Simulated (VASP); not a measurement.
# TiSb2 (I4/mcm) in VASP: further runs, part 2 of 2

VASP 6.6.1.

**4. Relaxation of shape and atoms at fixed volume, PBEsol (19.70 Å³/atom)**

This run uses another cell than the first one, of 19.70 Å³/atom.

File INCAR:

```
SYSTEM = TiSb2
  ALGO = Normal
  EDIFF = 1E-6
  EDIFFG = -0.01
  ENCUT = 600
  GGA = PS
  IBRION = 2
  ISIF = 4
  ISMEAR = 0
  LASPH = .TRUE.
  LCHARG = .FALSE.
  LREAL = .FALSE.
  LWAVE = .FALSE.
  NELM = 60
  NSW = 50
  PREC = Accurate
  SIGMA = 0.1
```

File KPOINTS:

```
k-points
0
G
  8 8 8
  0 0 0
```

File POSCAR:

```
TiSb2
1.0
   -3.2541734618      3.2541734618      2.7911429106
    3.2541734618     -3.2541734618      2.7911429106
    3.2541734618      3.2541734618     -2.7911429106
Ti Sb
2 4
Direct
    0.2500000000      0.2500000000      0.0000000000
    0.7500000000      0.7500000000      0.0000000000
    0.6530808272      0.1530808272      0.8061616544
    0.1530808272      0.3469191728      0.5000000000
    0.3469191728      0.8469191728      0.1938383456
    0.8469191728      0.6530808272      0.5000000000
```

Potentials or basis: VASP PAW PBE potentials, release 64 (Ti_sv, Sb).

Run with:

```
> cat potpaw_PBE.64/Ti_sv/POTCAR potpaw_PBE.64/Sb/POTCAR > POTCAR
> mpirun -np 1 vasp_std > vasp.out
```

OUTCAR:

```text
SYSTEM = TiSb2
   EDIFF = 1E-6
   EDIFFG = -0.01
   ENCUT = 600
   GGA = PS
   IBRION = 2
   ISIF = 4
   ISMEAR = 0
   LASPH = .TRUE.
   LREAL = .FALSE.
   NELM = 60
   NSW = 50
   PREC = Accurate

 ion  position               nearest neighbor table
   1  0.250  0.250  0.000-   2 2.79   2 2.79   6 2.84   3 2.84   4 2.84   5 2.84   4 2.84   6 2.84
                             3 2.84   5 2.84
   2  0.750  0.750  0.000-   1 2.79   1 2.79   5 2.84   3 2.84   5 2.84   6 2.84   6 2.84   3 2.84
                             4 2.84   4 2.84
   3  0.653  0.153  0.806-   5 2.82   2 2.84   1 2.84   2 2.84   1 2.84   5 3.31   5 3.31   4 3.43
                             6 3.43   6 3.43   4 3.43   6 3.49   4 3.49   4 3.49   6 3.49
   4  0.153  0.347  0.500-   6 2.82   1 2.84   2 2.84   1 2.84   2 2.84   6 3.31   6 3.31   3 3.43
                             5 3.43   3 3.43   5 3.43   5 3.49   5 3.49   3 3.49   3 3.49
   5  0.347  0.847  0.194-   3 2.82   1 2.84   2 2.84   1 2.84   2 2.84   3 3.31   3 3.31   6 3.43
                             4 3.43   6 3.43   4 3.43   4 3.49   6 3.49   6 3.49   4 3.49
   6  0.847  0.653  0.500-   4 2.82   2 2.84   1 2.84   2 2.84   1 2.84   4 3.31   4 3.31   3 3.43
                             5 3.43   3 3.43   5 3.43   5 3.49   5 3.49   3 3.49   3 3.49

  LATTYP: Found a body centered tetragonal cell.
 ALAT       =     6.5083469236
 C/A-ratio  =     0.8577117795

  Lattice vectors:

 A1 = (  -3.2541734618,   3.2541734618,   2.7911429106)
 A2 = (   3.2541734618,  -3.2541734618,   2.7911429106)
 A3 = (   3.2541734618,   3.2541734618,  -2.7911429106)

Analysis of symmetry for initial positions (statically):
=====================================================================
 Subroutine PRICEL returns:
 Original cell was already a primitive cell.

 Routine SETGRP: Setting up the symmetry group for a
 body centered tetragonal supercell.

 Subroutine GETGRP returns: Found 16 space group operations
 (whereof  8 operations were pure point group operations)
 out of a pool of 16 trial point group operations.

The static configuration has the point symmetry C_4h.
 The point group associated with its full space group is D_4h.

Analysis of symmetry for dynamics (positions and initial velocities):
=====================================================================
 Subroutine PRICEL returns:
 Original cell was already a primitive cell.

 Routine SETGRP: Setting up the symmetry group for a
 body centered tetragonal supercell.

 Subroutine GETGRP returns: Found 16 space group operations
 (whereof  8 operations were pure point group operations)
 out of a pool of 16 trial point group operations.

The dynamic configuration has the point symmetry C_4h.
 The point group associated with its full space group is D_4h.

 Subroutine INISYM returns: Found 16 space group operations
 (whereof  8 operations are pure point group operations),
 and found     1 'primitive' translations

----------------------------------------------------------------------------------------

                                     Primitive cell

  volume of cell :     118.2288

  direct lattice vectors                    reciprocal lattice vectors
[... 75 lines left out ...]
  0.375000  0.125000  0.125000      8.000000
 [... further k-points ...]
   k-points           NKPTS =     59   k-points in BZ     NKDIM =     59   number of bands    NBANDS=     26
   number of dos      NEDOS =    301   number of ions     NIONS =      6
   total plane-waves  NPLWV = 110592
   dimension x,y,z NGX =    48 NGY =   48 NGZ =   48
   dimension x,y,z NGXF=    96 NGYF=   96 NGZF=   96
   ions per type =               2   4
   NGX,Y,Z   is equivalent  to a cutoff of  14.83, 14.83, 14.83 a.u.
   NGXF,Y,Z  is equivalent  to a cutoff of  29.65, 29.65, 29.65 a.u.
 SYSTEM =  TiSb2
   PREC   = accura    normal or accurate (medium, high low for compatibility)
   ISTART =      0    job   : 0-new  1-cont  2-samecut
   ICHARG =      2    charge: 1-file 2-atom 10-const
   ISPIN  =      1    spin polarized calculation?
   LNONCOLLINEAR =      F non collinear calculations
   LSORBIT =      F    spin-orbit coupling
   LASPH  =      T    aspherical Exc in radial PAW
   ENCUT  =  600.0 eV  44.10 Ry    6.64 a.u.  10.75 10.75 10.75*2*pi/ulx,y,z
   NELM   =     60;   NELMIN=  2; NELMDL= -5     # of ELM steps
   EDIFF  = 0.1E-05   stopping-criterion for ELM
   LREAL  =      F    real-space projection
   EDIFFG = -.1E-01   stopping-criterion for IOM
   NSW    =     50    number of steps for IOM
   IBRION =      2    ionic relax: 0-MD 1-quasi-New 2-CG
   NFREE  =      1    steps in history (QN), initial steepest desc. (CG)
   ISIF   =      4    stress and relaxation
   ISYM   =      2    0-nonsym 1-usesym 2-fastsym
   POTIM  = 0.5000    time-step for ionic-motion
   TEBEG  =    0.0;   TEEND  =   0.0 temperature during run
   PSTRESS=    0.0 pullay stress
   NELECT =      44.0000    total number of electrons
   NUPDOWN=      -1.0000    fix difference up-down
   EMIN   =  10.00;   EMAX   =-10.00  energy-range for DOS
   EFERMI =   0.00;   METHOD = LEGACY
   ISMEAR =     0;   SIGMA  =   0.10  broadening in eV -4-tet -1-fermi 0-gaus
   EFERMI_NEDOS =   21; number of points for ismear=-14 and -15
   IALGO  =     38    algorithm
   IMIX   =      4    mixing-type and parameters
     AMIX     =   0.40;   BMIX     =  1.00
     AMIX_MAG =   1.60;   BMIX_MAG =  1.00
  volume/ion in A,a.u.               =      19.70       132.97
  Fermi-wavevector in a.u.,A,eV,Ry     =   1.177564  2.225274 18.866618  1.386657
  Thomas-Fermi vector in A             =   2.313908
   LORBIT       =      0    0 simple, 1 ext, 2 COOP (PROOUT), +10 PAW based schemes
   GGA     = PS    functional components
   LHFCALC =     F    Hartree Fock is set to
   AEXX    =    0.0000 exact exchange contribution
   IVDW    =     0    specifies the selected vdW correction
   LEPSILON=     F    determine dielectric tensor
   LRPA    =     F    only Hartree local field effects (RPA)
 conjugate gradient relaxation of ions
 non-spin polarized calculation
 Gauss-broadening in eV      SIGMA  =   0.10
  energy-cutoff  :      600.00
  volume of cell :      118.23
 maximum number of plane-waves:      3978
 NGX is ok and might be reduce to    48
   NGX = 21   NGY = 21   NGZ = 21

--------------------------------------- Ionic step        1  -------------------------------------------

 number of electron      43.9999995 magnetization

 Free energy of the ion-electron system (eV)
  ---------------------------------------------------
  ext. energy  EPLUGINS =         0.00000000
  ---------------------------------------------------
  free energy    TOTEN  =       -37.57631789 eV

  energy without entropy =      -37.56873968  energy(sigma->0) =      -37.57252878

------------------------ aborting loop because EDIFF is reached ----------------------------------------

  FORCE on cell =-STRESS in cart. coord.  units (eV):
  Direction    XX          YY          ZZ          XY          YZ          ZX
  --------------------------------------------------------------------------------------
  -------------------------------------------------------------------------------------
  Total        5.4750416      5.4750416      5.0428782      0.0000000      0.0000000      0.0000000
  in kB       74.1949833     74.1949833     68.3385240      0.0000000      0.0000000      0.0000000
  external PRESSURE =      72.2428302 kB  Pullay stress =       0.0000000 kB
[... 67 lines left out ...]
--------------------------------------- Ionic step        3  -------------------------------------------

 number of electron      43.9999996 magnetization

 Free energy of the ion-electron system (eV)
  ---------------------------------------------------
  ext. energy  EPLUGINS =         0.00000000
  ---------------------------------------------------
  free energy    TOTEN  =       -37.57738635 eV

  energy without entropy =      -37.56954025  energy(sigma->0) =      -37.57346330

 E-fermi :  10.8234     XC(G=0): -11.4799

 val. band max:       10.8079256980   @ k =   0.2500   0.2500   0.2500
 cond. band min:      10.8332181787   @ k =   0.3750   0.2500   0.1250
 fundamental gap:      0.0252924807
 Fermi energy:        10.8234373342

 k-point     1 :       0.0000    0.0000    0.0000
  band No.  band energies     occupation
      1     -45.7704      2.00000
      2     -45.6993      2.00000
      3     -22.3737      2.00000
      4     -22.2297      2.00000
      5     -22.2297      2.00000
      6     -22.1619      2.00000
[... 685 lines left out ...]
     25      12.4430      0.00000
     26      12.4430      0.00000

 [... further k-points ...]

------------------------ aborting loop because EDIFF is reached ----------------------------------------

  FORCE on cell =-STRESS in cart. coord.  units (eV):
  Direction    XX          YY          ZZ          XY          YZ          ZX
  --------------------------------------------------------------------------------------
  -------------------------------------------------------------------------------------
  Total        5.2985786      5.2985786      5.2810667      0.0000000      0.0000000      0.0000000
  in kB       71.8036465     71.8036465     71.5663336      0.0000000      0.0000000      0.0000000
  external PRESSURE =      71.7245422 kB  Pullay stress =       0.0000000 kB
[... 21 lines left out ...]
  FREE ENERGIE OF THE ION-ELECTRON SYSTEM (eV)
  ---------------------------------------------------
  free  energy   TOTEN  =       -37.5773863535 eV

  energy  without entropy=      -37.5695402514  energy(sigma->0) =      -37.57346330

 reached required accuracy - stopping structural energy minimisation
```

Wall time 3.6 min (1 thread of Intel Xeon 6975P-C (Granite Rapids), shared host); peak memory 0.45 GiB.

Results:

```
Free energy                  : -37.5774 eV
Energy gained by relaxing    : 0.2 meV/atom
Ionic steps                  : 3
Pressure after relaxing      : 7.2 GPa
Largest force after relaxing : 0.003 eV/Å
Band gap on the k mesh       : zero (bands 22 and 23 overlap by 0.63 eV)
```

Forces in eV/Å, atoms in the order of the input:
```
Ti   0.000  0.000  0.000
Ti   0.000  0.000  0.000
Sb  -0.002 -0.002  0.000
Sb   0.002 -0.002  0.000
Sb   0.002  0.002  0.000
Sb  -0.002  0.002  0.000
```

The path:
```
step  energy change (eV)  largest force (eV/Å)  pressure (GPa)  volume (Å³)
   1              0.0000                0.0632            7.22       118.23
   2             -0.0010                0.0084            7.18       118.23
   3             -0.0011                0.0034            7.17       118.23
```

Final structure:
```
CELL_PARAMETERS angstrom
-3.25878 3.25878 2.78327
3.25878 -3.25878 2.78327
3.25878 3.25878 -2.78327
ATOMIC_POSITIONS crystal
Ti 0.25000 0.25000 0.00000
Ti 0.75000 0.75000 0.00000
Sb 0.65348 0.15348 0.80697
Sb 0.15348 0.34652 0.50000
Sb 0.34652 0.84652 0.19303
Sb 0.84652 0.65348 0.50000
```

Levels at points of the mesh, in eV from the Fermi level:
| k point | band 20 | band 21 | band 22 | band 23 | band 24 | band 25 |
| --- | --- | --- | --- | --- | --- | --- |
| (0.00, 0.00, 0.00) | -2.49 | -1.91 | -1.04 | 0.38 | 0.83 | 1.62 |
| (0.50, 0.00, 0.00) | -1.34 | -0.62 | -0.62 | 0.51 | 0.51 | 1.04 |
| (0.50, 0.50, 0.00) | -2.01 | -0.88 | -0.77 | 0.42 | 0.71 | 1.22 |
| (0.50, 0.50, 0.50) | -0.63 | -0.58 | 0.61 | 0.61 | 0.67 | 0.80 |

Caveat: the PAW data sets were made with another functional, which shifts forces and pressure a little; spin-orbit coupling is left out, which moves the levels of the heavy elements.

**5. Summary**

```csv
cell,gap on the mesh (eV),pressure (GPa)
"relaxed from a = 5.668 Å, angles 105.9, 105.9, 116.9°, 6 atoms, atomic positions A",none,-7.5
"relaxed from a = 5.325 Å, angles 105.5, 105.5, 117.7°, 6 atoms, atomic positions B",none,11.7
"relaxed from a = 5.382 Å, angles 105.6, 105.6, 117.5°, 6 atoms, atomic positions C",none,7.2
```

Alike in all rows: task relaxation of shape and atoms at fixed volume; level PBEsol; potentials or basis VASP PAW PBE potentials, release 64 (Ti_sv, Sb); no spin polarisation; k mesh 8 × 8 × 8; cutoff (eV) 600; smearing gaussian 0.1 eV.

Caveats: the PAW data sets were made with another functional, which shifts forces and pressure a little; spin-orbit coupling is left out, which moves the levels of the heavy elements.

Total energies depend on the potentials used, so only differences within one code and one set of settings carry meaning.

The gap in the log of VASP goes by the Fermi energy; the results here count the filled bands.